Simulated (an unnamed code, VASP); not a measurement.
## SnSe in two plane-wave programs

One calculation is typed for both programs; each brings its own data sets. How far apart do they land? The cell is taken from a series of runs on this material, whose earlier steps may have relaxed, scaled, displaced or heated it; both programs get it as it stands.

Method: plane waves, with VASP 6.6.1 beside it; LDA and LDA, spin-orbit coupling, in the unnamed code.

## Step 1: The structure

It takes space group Pnma (No. 62, orthorhombic). Conventional cell: a = 11.420 Å, b = 4.190 Å, c = 4.460 Å, α = 90.00°, β = 90.00°, γ = 90.00°. Sn has 5 Se at 2.69 to 3.32 Å nearest. Se has 5 Sn at 2.69 to 3.32 Å nearest. Farther neighbours and most contacts between anions are not listed.

## Step 2: unnamed code: single point, LDA, pair 1

The unnamed code runs on its default PAW (the set named soft_2) files.

A single point takes one fixed geometry, so differences don't come from the geometry; what else differs is listed under the comparison.

input.yaml reads:

```yaml
crystal:
  lattice:
    - [11.42, 0.0, 0.0]
    - [0.0, 4.19, 0.0]
    - [0.0, 0.0, 4.46]
  atoms:
    - { symbol: Sn, position: [0.123, 0.25, 0.091] }
    - { symbol: Sn, position: [0.377, 0.75, 0.591] }
    - { symbol: Sn, position: [0.623, 0.25, 0.409] }
    - { symbol: Sn, position: [0.877, 0.75, 0.909] }
    - { symbol: Se, position: [0.357, 0.25, 0.016] }
    - { symbol: Se, position: [0.143, 0.75, 0.516] }
    - { symbol: Se, position: [0.857, 0.25, 0.484] }
    - { symbol: Se, position: [0.643, 0.75, 0.984] }
kpoints:
  mp_grid: { grid: [2, 4, 4] }
hamiltonian:
  xc: lda
scf:
  occupations: { method: fixed }
  n_extra_bands: 113
output:
  wannier:
    kmesh: [4, 8, 8]
    projections:
      - { species: Se, l: p, shell: 4 }
      - { species: Sn, l: s, shell: 5 }
      - { species: Sn, l: p, shell: 5 }
    minimise: true
    write_hr: true
    seedname: w
    conv_tol: 1.0e-07
    max_iter: 4000
    disentanglement:
      window: [0.37, 15.99]
      frozen_window: [0.37, 11.5]
      conv_tol: 1.0e-08
```

Command:

```sh
$ dft run input.yaml --threads 3 --pin off --max-ram 92160MiB --backend cuda --devices 1 --max-vram 13GiB --events-out ev --progress --plain --runs-dir out
```

Numbers of over 12 decimals in the logs are rounded to 6 here.

The program printed:

```text
scf.n_extra_bands = 113 over 60 filled bands (N_el = 120.0): the run solves 173 bands
GPUs: using 1 of 1 available (devices: 1).
Engine: dft, x86_64-unknown-linux-gnu
Pseudopotentials: kind: paw
Pseudopotential: Sn, paw, valence charge 14, recommended cutoff 420 eV (normal), Sn.paw
Pseudopotential: Se, paw, valence charge 16, recommended cutoff 420 eV (normal), Se.paw
Functional definition: SPW92
  exchange = slater_x
  correlation = pw_c
device memory: the entry about to start is reckoned to put 5.2 GiB on a device that reports 49.9 GiB free (of which the cap on the GPU budget leaves the run 13.0 GiB)
GPU FFT provider: cuFFT
GPU libraries: cuBLAS 13.8.2, cuFFT 12.4.0, cuSOLVER 12.3.4
Crystal: 8 atoms, lattice volume = 213.410 Å³
Basis set: ecut = 420 eV, 4163 PW (Γ)
Bands: 173, of which v1, the nominal top of the filled ones, is band 60 counted from 1 (59 counted from 0)
Symmetry: 8 space group operations
Space group: Pnma (ITA 62), of the structure as read, at distance tolerance 6.0e-5 Å
k-points: 18 of 32
Non-local potential: Sn, projectors of the file, l = 0: 2, l = 1: 2, l = 2: 2, l = 3: 2
Non-local potential: Se, projectors of the file, l = 0: 2, l = 1: 2, l = 2: 3, l = 3: 1
PAW form: soft (Blöchl's): semilocal exchange-correlation on the pseudo side does not see the compensation charge
PAW frozen core: Sn, regenerated for the run's functional, and the local potential with it (the file was generated under x = pbe(κ = 0.804, μ = 0.219515), c = pbe(β = 0.066725))
PAW frozen core: Se, regenerated for the run's functional, and the local potential with it (the file was generated under x = pbe(κ = 0.804, μ = 0.219515), c = pbe(β = 0.066725))
PAW one-centre angular grid: Sn, 590 points (default); XC on 64 Gauss nodes
PAW one-centre angular grid: Se, 590 points (default); XC on 64 Gauss nodes
Initial density: superposition of atomic densities (neutral atoms: chi_scale 0, normalization atom), corrected by the library's trained network
Initial wavefunctions: pseudopotential atomic-orbital guess
GPU buffer pool allocated for 72000 grid points (all kernels)
GPU transforms: local potential and band sums: pruned to the plane-wave sphere, on 80×30×30
Functional: x = slater, c = lda
SCF iter   1: F=—  HF=-45054.556156 eV  |F-HF|=—  |Δ(HF+E_count)|=         —  Δρ=5.38e-3  dr2=3.95e-2  ethr=1.77e-3  ⟨swp⟩=4.9  Hψ=10338  notcnv=0  defer=1983
preconditioner: auto → Resta (q_TF=auto, 2.479 Å⁻¹)  ε∞=1.5  [insulator: Δε(μ)=1.043 eV  Ē_g=31.863 eV  n_scr=56 (ndim 8)  ℏωp=22.7 eV  f_vac=0.001  ε∞_Penn≈1.5]
SCF iter   2: F=—  HF=-45054.538518 eV  |F-HF|=—  |Δ(HF+E_count)|=   1.76e-2  Δρ=2.44e-3  dr2=6.02e-3  ethr=3.29e-5  ⟨swp⟩=2.7  Hψ=4029  notcnv=0  defer=1992
SCF iter   3: F=—  HF=-45054.537282 eV  |F-HF|=—  |Δ(HF+E_count)|=   1.24e-3  Δρ=5.34e-4  dr2=8.98e-4  ethr=5.02e-6  ⟨swp⟩=2.0  Hψ=1952  notcnv=0  defer=1992
SCF iter   4: F=—  HF=-45054.537153 eV  |F-HF|=—  |Δ(HF+E_count)|=   1.30e-4  Δρ=1.96e-4  dr2=6.27e-5  ethr=7.48e-7  ⟨swp⟩=2.0  Hψ=2292  notcnv=0  defer=1992
SCF iter   5: F=—  HF=-45054.537011 eV  |F-HF|=—  |Δ(HF+E_count)|=   1.41e-4  Δρ=3.26e-5  dr2=2.25e-6  ethr=5.22e-8  ⟨swp⟩=2.4  Hψ=2150  notcnv=0  defer=1924
SCF iter   6: F=—  HF=-45054.537011 eV  |F-HF|=—  |Δ(HF+E_count)|=   2.30e-7  Δρ=1.10e-5  dr2=2.69e-7  ethr=1.88e-9  ⟨swp⟩=2.0  Hψ=1910  notcnv=0  defer=1924
SCF iter   7: F=-45054.537011 eV  HF=-45054.537011 eV  |F-HF|=1.06e-8  |Δ(HF+E_count)|=   9.07e-9  Δρ=2.76e-6  dr2=1.50e-8  ethr=8.33e-11  ⟨swp⟩=15.9  Hψ=28018  notcnv=0
SCF 1 converged in 7 iterations: F = -45054.537011 eV  dr2 = 1.50e-8
  greatest PAW one-centre occupation: 1.000 electrons in one spin orbital (limit 2), on the Se atom at site 7 (counted from 0), in its partial waves of l = 2
device memory: the entry about to start is reckoned to put 6.0 GiB (of the 6.3 GiB reckoned in all, the device holds 0.2 GiB already) on a device that reports 50.6 GiB free (of which the cap on the GPU budget leaves the run 12.8 GiB)
NSCF: frozen V_eff on 18 k-points
the band table was solved once the SCF had ended and its energy, with any forces and stress, was formed, with the checks that follow a solve (10711 applications of the Hamiltonian). They found nothing against the state; the energy, forces and stress were not computed again (output.eigenvalues in the input reference)
device memory: the entry about to start is reckoned to put 5.4 GiB on a device that reports 49.9 GiB free (of which the cap on the GPU budget leaves the run 13.0 GiB)
NSCF: frozen V_eff on 79 k-points
the Wannier pass solved 79 of the 256 points of its mesh, and has the states at the others by symmetry: states obtained by the crystal's operations at points that were solved too leave a residual of 4.41e-13 eV (read by the count's bands and the next), within 1.11e-5 eV
SCF converged after 7 iterations
Free energy (F): -45054.537011 eV
Harris-Foulkes:  -45054.537011 eV  (|F-HF|=1.06e-8)
Internal energy: -45054.537011 eV  (E = F + TS)
E sigma→0 (E₀):  -45054.537011 eV
Fermi energy:    8.360264 eV
--- Per-component energies (eV) ---
  E_band       = -1920.997646
  E_kinetic    = 1222.715148
  E_local      = -13336.103998  (includes V_loc(G=0)·N_el)
  E_nonlocal   = -2470.023678
  E_hartree    = 7001.137385
  E_xc         = -1933.044910
  E_vxc        = -790.687176  (∫ρ·V_xc dr)
  E_paw        = -23276.622810  (= ΣΔE_a)
  E_vpaw       = -549.166279  (= ΣTr[D̂ρ^β])
  E_aug_tail   = -0.002383  (compensation charges beyond the density's cutoff)
  E_ewald      = -12273.160808
  E_core_change = 10.569042  (= ΣΔE_core)
  E_smearing   = -0.000000  (= −TS)
  E_closure    = -0.000000  (closes the sum)
  Σ components = -45054.537011   (vs F -45054.537011, Δ=0.00e0)
--- Band table (eV; the first three rows and the last of 18) ---
  k-point 0: bands = [... 56 lower, 7.1859, 7.4843, 7.9244, 8.1353, 9.4266, 11.5923, 11.7052, 11.7430, ... 109 higher]
  k-point 1: bands = [... 56 lower, 7.4575, 7.5936, 8.0601, 8.3603, 9.7436, 10.0552, 10.7475, 10.7510, ... 109 higher]
  k-point 2: bands = [... 56 lower, 7.8779, 7.8779, 8.3369, 8.3369, 9.8845, 9.8845, 10.2340, 10.2340, ... 109 higher]
  k-point 17: bands = [... 56 lower, 7.1694, 7.1694, 7.1694, 7.1694, 11.2693, 11.2693, 11.2693, 11.2693, ... 109 higher]
Wannier search: line search 1 of at most 4000: gauge-dependent spread (as the search counts it) 15.4552292 Å², largest recent change 2.4e0 Å² and fall left 1.1e-2 Å² against conv_tol 1.0e-7 Å², 0 stops escaped
```

The job ended after 44 s (1 × NVIDIA H100 80GB HBM3 (shared by up to 6 runs) with 3 threads of AMD EPYC 7R13 (Zen 3), shared host; peak memory 1.8 GiB).

## Step 3: VASP: single point, LDA, pair 1

The same cell, functional (in two slightly different forms) and mesh now go to VASP, with its own data sets.

Lines of VASP's logs that name or quote its potential files are left out.

INCAR reads:

```
SYSTEM = SnSe
PREC = Accurate
ENCUT = 400
EDIFF = 1E-06
NELM = 120
ISMEAR = 0
SIGMA = 0.01
LREAL = .FALSE.
ALGO = Normal
GGA = PW92
NBANDS = 49
LORBIT = 11
LWAVE = .FALSE.
LCHARG = .FALSE.
ISIF = 2
LASPH = .TRUE.
GGA_COMPAT = .FALSE.
EFERMI = MIDGAP
KPAR = 2
```

POSCAR reads:

```
SnSe
1.0
   11.4200000000      0.0000000000      0.0000000000
    0.0000000000      4.1900000000      0.0000000000
    0.0000000000      0.0000000000      4.4600000000
Sn Se
4 4
Direct
    0.1230000000      0.2500000000      0.0910000000
    0.3770000000      0.7500000000      0.5910000000
    0.6230000000      0.2500000000      0.4090000000
    0.8770000000      0.7500000000      0.9090000000
    0.3570000000      0.2500000000      0.0160000000
    0.1430000000      0.7500000000      0.5160000000
    0.8570000000      0.2500000000      0.4840000000
    0.6430000000      0.7500000000      0.9840000000
```

KPOINTS reads:

```
Automatic mesh
0
Gamma
2 4 4
0 0 0
```

The projector-augmented-wave data sets are Sn_d and Se (LDA family, release 64).

Command:

```sh
$ mpirun -np 2 vasp_std
```

The program printed:

```text
[banner, memory and clock lines left out]
running    2 mpi-ranks, on    1 nodes
 distrk:  each k-point on    1 cores,    2 groups
 distr:  one band on    1 cores,    1 groups

 POSCAR found type information on POSCAR SnSe
 POSCAR found :  2 types and       8 ions
|                                                                             |
|               ----> ADVICE to this user running VASP <----                  |
|                                                                             |
|     You enforced a specific xc type in the INCAR file but a different       |
|     [... a line on the potential file left out ...]
|     I HOPE YOU KNOW WHAT YOU ARE DOING!                                     |
|                                                                             |

 LDA part: xc-table for (Slater(with rela. corr.)+PW92), standard interpolation
 POSCAR, INCAR and KPOINTS ok, starting setup
 FFT: planning ... GRIDC
 FFT: planning ... GRID_SOFT
 FFT: planning ... GRID
 WAVECAR not read
 entering main loop
       N       E                     dE             d eps       ncg     rms          rms(c)
DAV:   1     0.791933525642E+03    0.79193E+03   -0.31998E+04  1863   0.179E+03
DAV:   2     0.958979585258E+02   -0.69604E+03   -0.67569E+03  1788   0.522E+02
DAV:   3    -0.298251506886E+02   -0.12572E+03   -0.12010E+03  2057   0.190E+02
DAV:   4    -0.383698547825E+02   -0.85447E+01   -0.83896E+01  2060   0.509E+01
DAV:   5    -0.386883242260E+02   -0.31847E+00   -0.31782E+00  2083   0.100E+01    0.677E+00
DAV:   6    -0.379533834196E+02    0.73494E+00   -0.13119E+00  2436   0.572E+00    0.421E+00
DAV:   7    -0.379214489235E+02    0.31934E-01   -0.50878E-01  2289   0.252E+00    0.142E+00
DAV:   8    -0.379114039061E+02    0.10045E-01   -0.56901E-02  2330   0.148E+00    0.331E-01
DAV:   9    -0.379109267353E+02    0.47717E-03   -0.72460E-03  2140   0.523E-01    0.938E-02
DAV:  10    -0.379109057964E+02    0.20939E-04   -0.62210E-04  2436   0.139E-01    0.490E-02
DAV:  11    -0.379109245656E+02   -0.18769E-04   -0.19331E-04  2312   0.675E-02    0.197E-02
DAV:  12    -0.379109100281E+02    0.14538E-04   -0.47518E-05  2265   0.354E-02    0.615E-03
DAV:  13    -0.379109105103E+02   -0.48220E-06   -0.59451E-06  1686   0.910E-03
   1 F= -.37910911E+02 E0= -.37910911E+02  d E =0.000000E+00
```

Hardware: 2 MPI ranks of Intel Xeon Platinum 8488C (Sapphire Rapids), shared host.

Parts of OUTCAR (step 3):

```text
ion  position               nearest neighbor table
   1  0.123  0.250  0.091-   5 2.69   6 2.83   6 2.83   4 3.60   4 3.60
   2  0.377  0.750  0.591-   6 2.69   5 2.83   5 2.83   3 3.60   3 3.60
   3  0.623  0.250  0.409-   7 2.69   8 2.83   8 2.83   2 3.60   2 3.60
   4  0.877  0.750  0.909-   8 2.69   7 2.83   7 2.83   1 3.60   1 3.60
   5  0.357  0.250  0.016-   1 2.69   2 2.83   2 2.83
   6  0.143  0.750  0.516-   2 2.69   1 2.83   1 2.83
   7  0.857  0.250  0.484-   3 2.69   4 2.83   4 2.83
   8  0.643  0.750  0.984-   4 2.69   3 2.83   3 2.83

  LATTYP: Found a simple orthorhombic cell.
 ALAT       =     4.1900000000
 B/A-ratio  =     1.0644391408
 C/A-ratio  =     2.7255369928

 Subroutine GETGRP returns: Found  8 space group operations
 (whereof  2 operations were pure point group operations)

The static configuration has the point symmetry S_2 .
 The point group associated with its full space group is D_2h.

 Found     18 irreducible k-points:

   k-points           NKPTS =     18   k-points in BZ     NKDIM =     18   number of bands    NBANDS=     49

   dimension x,y,z NGX =    80 NGY =   28 NGZ =   30
   dimension x,y,z NGXF=   160 NGYF=   56 NGZF=   60

   ENCUT  =  400.0 eV  29.40 Ry    5.42 a.u.  18.62  6.83  7.27*2*pi/ulx,y,z

   NELECT =      80.0000    total number of electrons

 k-points in reciprocal lattice and weights: Automatic mesh
   0.00000000  0.00000000  0.00000000       0.031
   0.50000000  0.00000000  0.00000000       0.031
   0.00000000  0.25000000  0.00000000       0.062
   0.50000000  0.25000000  0.00000000       0.062
   0.00000000  0.50000000  0.00000000       0.031
   0.50000000  0.50000000  0.00000000       0.031
   0.00000000  0.00000000  0.25000000       0.062
   0.50000000  0.00000000  0.25000000       0.062
   0.00000000  0.25000000  0.25000000       0.125
[...]
0.00000000  0.50000000  0.50000000       0.031
   0.50000000  0.50000000  0.50000000       0.031

 average (electrostatic) potential at core
       1-101.2733       2-101.2733       3-101.2733       4-101.2733       5 -58.8942
       6 -58.8942       7 -58.8942       8 -58.8942

 E-fermi :   5.5166

 k-point     1 :       0.0000    0.0000    0.0000
  band No.  band energies     occupation
    ...
     36       3.5108      2.00000
     37       3.7961      2.00000
     38       4.1145      2.00000
     39       4.5483      2.00000
     40       4.7613      2.00000
     41       6.0397      0.00000
     42       8.2030      0.00000
     43       8.3073      0.00000
     44       8.3442      0.00000
     45       8.5967      0.00000
    ...

 k-point     2 :       0.5000    0.0000    0.0000
  band No.  band energies     occupation
    ...
     36       3.2224      2.00000
     37       3.5084      2.00000
     38       3.5084      2.00000
     39       4.6951      2.00000
     40       4.6951      2.00000
     41       7.9110      0.00000
     42       7.9110      0.00000
     43       8.0869      0.00000
     44       8.0869      0.00000
     45       8.9480      0.00000
    ...

 k-point     3 :       0.0000    0.2500    0.0000
  band No.  band energies     occupation
    ...
     36       3.6491      2.00000
     37       3.8955      2.00000
     38       4.4544      2.00000
     39       4.5456      2.00000
     40       4.9783      2.00000
     41       6.2651      0.00000
     42       6.4479      0.00000
     43       7.4931      0.00000
     44       7.7097      0.00000
     45       7.7550      0.00000
    ...

  Total        0.0650915     -3.6632870     -4.4273610      0.0000000     -0.0000000      0.0000000
  in kB        0.4886746    -27.5021436    -33.2384322      0.0000000     -0.0000000      0.0000000
  external PRESSURE =     -20.0839671 kB  Pullay stress =       0.0000000 kB

  energy-cutoff  :      400.00
  volume of cell :      213.41
      direct lattice vectors                 reciprocal lattice vectors
    11.420000000  0.000000000  0.000000000     0.087565674  0.000000000  0.000000000
     0.000000000  4.190000000  0.000000000     0.000000000  0.238663484  0.000000000
     0.000000000  0.000000000  4.460000000     0.000000000  0.000000000  0.224215247

 POSITION                                       TOTAL-FORCE (eV/Angst)
 -----------------------------------------------------------------------------------
      1.40466      1.04750      0.40586        -0.115686     -0.000000      0.120653
      4.30534      3.14250      2.63586         0.115686     -0.000000      0.120653
      7.11466      1.04750      1.82414        -0.115686     -0.000000     -0.120653
     10.01534      3.14250      4.05414         0.115686     -0.000000     -0.120653
      4.07694      1.04750      0.07136         0.140778     -0.000000     -0.116137
      1.63306      3.14250      2.30136        -0.140778     -0.000000     -0.116137
      9.78694      1.04750      2.15864         0.140778      0.000000      0.116137
      7.34306      3.14250      4.38864        -0.140778      0.000000      0.116137
 -----------------------------------------------------------------------------------
    total drift:                               -0.000000      0.000000     -0.000000

  FREE ENERGIE OF THE ION-ELECTRON SYSTEM (eV)
  ---------------------------------------------------
  free  energy   TOTEN  =       -37.9109105103 eV

  energy  without entropy=      -37.9109105103  energy(sigma->0) =      -37.91091051

 total charge
# of ion       s       p       d       tot
------------------------------------------
    1        1.353   0.771   9.993  12.117
    2        1.353   0.771   9.993  12.117
    3        1.353   0.771   9.993  12.117
    4        1.353   0.771   9.993  12.117
    5        1.480   2.312   0.026   3.818
    6        1.480   2.312   0.026   3.818
    7        1.480   2.312   0.026   3.818
    8        1.480   2.312   0.026   3.818
--------------------------------------------------
tot         11.335  12.332  40.075  63.742

[... 3 further parts left out ...]
```

The run ends at a pressure of -2.01 GPa, with forces up to 0.18 eV/Å.

## Step 4: Comparison

Known differences besides the potentials themselves: fixed occupations in the unnamed code, narrow Gaussian smearing in VASP; the data sets hold 120 valence electrons in the unnamed code (on its default PAW (the set named soft_2) files) and 80 in VASP; the cutoff is 420 eV in the unnamed code and 400 eV in VASP; VASP's log shows a relativistic correction to its local exchange, the unnamed code's none. Total energies have different zeros and are not compared.

Compared:

```
              quantity  unnamed  VASP  difference
gap on the k mesh (eV)   1.066  1.046      +0.020
```

A gap on the mesh is an upper bound, since the band edges may lie between its points.

## Step 5: VASP: single point, LDA, pair 2

With cell and atoms fixed, the geometry can't cause a difference; cores, projectors, grids and the points listed under the comparison can.

Changes to INCAR since step 3:

```diff
@@ -5,4 +5,4 @@
 NELM = 120
-ISMEAR = 0
-SIGMA = 0.01
+ISMEAR = -1
+SIGMA = 0.02
 LREAL = .FALSE.
```

POSCAR is that of step 3.

KPOINTS is that of step 3.

Command:

```sh
$ mpirun -np 2 vasp_std
```

The program printed:

```text
[banner, memory and clock lines left out]
running    2 mpi-ranks, on    1 nodes
[...]
[... a notice as in an earlier step ...]

 LDA part: xc-table for (Slater(with rela. corr.)+PW92), standard interpolation
 POSCAR, INCAR and KPOINTS ok, starting setup
[...]
entering main loop
       N       E                     dE             d eps       ncg     rms          rms(c)
DAV:   1     0.791931271531E+03    0.79193E+03   -0.31998E+04  1863   0.179E+03
DAV:   2     0.958951479502E+02   -0.69604E+03   -0.67569E+03  1788   0.522E+02
DAV:   3    -0.298251506886E+02   -0.12572E+03   -0.12009E+03  2057   0.190E+02
[... 6 cycles as in an earlier step ...]
DAV:  10    -0.379109057963E+02    0.20939E-04   -0.62210E-04  2436   0.139E-01    0.490E-02
[... 1 cycle as in an earlier step ...]
DAV:  12    -0.379109100280E+02    0.14538E-04   -0.47518E-05  2265   0.354E-02    0.615E-03
DAV:  13    -0.379109105103E+02   -0.48222E-06   -0.59451E-06  1686   0.910E-03
   1 F= -.37910911E+02 E0= -.37910911E+02  d E =-.899484E-12
```

Parts of OUTCAR (step 5):

```text
  Total        0.0650914     -3.6632871     -4.4273610      0.0000000     -0.0000000      0.0000000
  in kB        0.4886743    -27.5021440    -33.2384323      0.0000000     -0.0000000      0.0000000
  external PRESSURE =     -20.0839673 kB  Pullay stress =       0.0000000 kB

 POSITION                                       TOTAL-FORCE (eV/Angst)
 -----------------------------------------------------------------------------------
      1.40466      1.04750      0.40586        -0.115686     -0.000000      0.120653
      4.30534      3.14250      2.63586         0.115686      0.000000      0.120653
      7.11466      1.04750      1.82414        -0.115686      0.000000     -0.120653
     10.01534      3.14250      4.05414         0.115686      0.000000     -0.120653
      4.07694      1.04750      0.07136         0.140778      0.000000     -0.116137
      1.63306      3.14250      2.30136        -0.140778     -0.000000     -0.116137
      9.78694      1.04750      2.15864         0.140778     -0.000000      0.116137
      7.34306      3.14250      4.38864        -0.140778      0.000000      0.116137
 -----------------------------------------------------------------------------------
    total drift:                               -0.000000      0.000000     -0.000000

[... 4 parts as in an earlier step ...]

[... 1 further part left out ...]
[key lines of the parts left out:]
E-fermi :   5.5166
```

The run ends at a pressure of -2.01 GPa, with forces up to 0.18 eV/Å.

(Continued in part 2 of 2.)

[Lines on the potential files, build, host, timing and source positions are cut from VASP's logs without a mark.]

[Logs are printed without paths, hosts, clocks, repeated set-up lines and the standing remarks that a program may print on its own settings, such as how far it seeks lower states.]

[Hosts, paths, dates, database ids (printed as entryN), source tags and the programs' standing remarks are cut or masked in the printed files.]

[VASP runs that did not converge can be left out without a line of their own.]
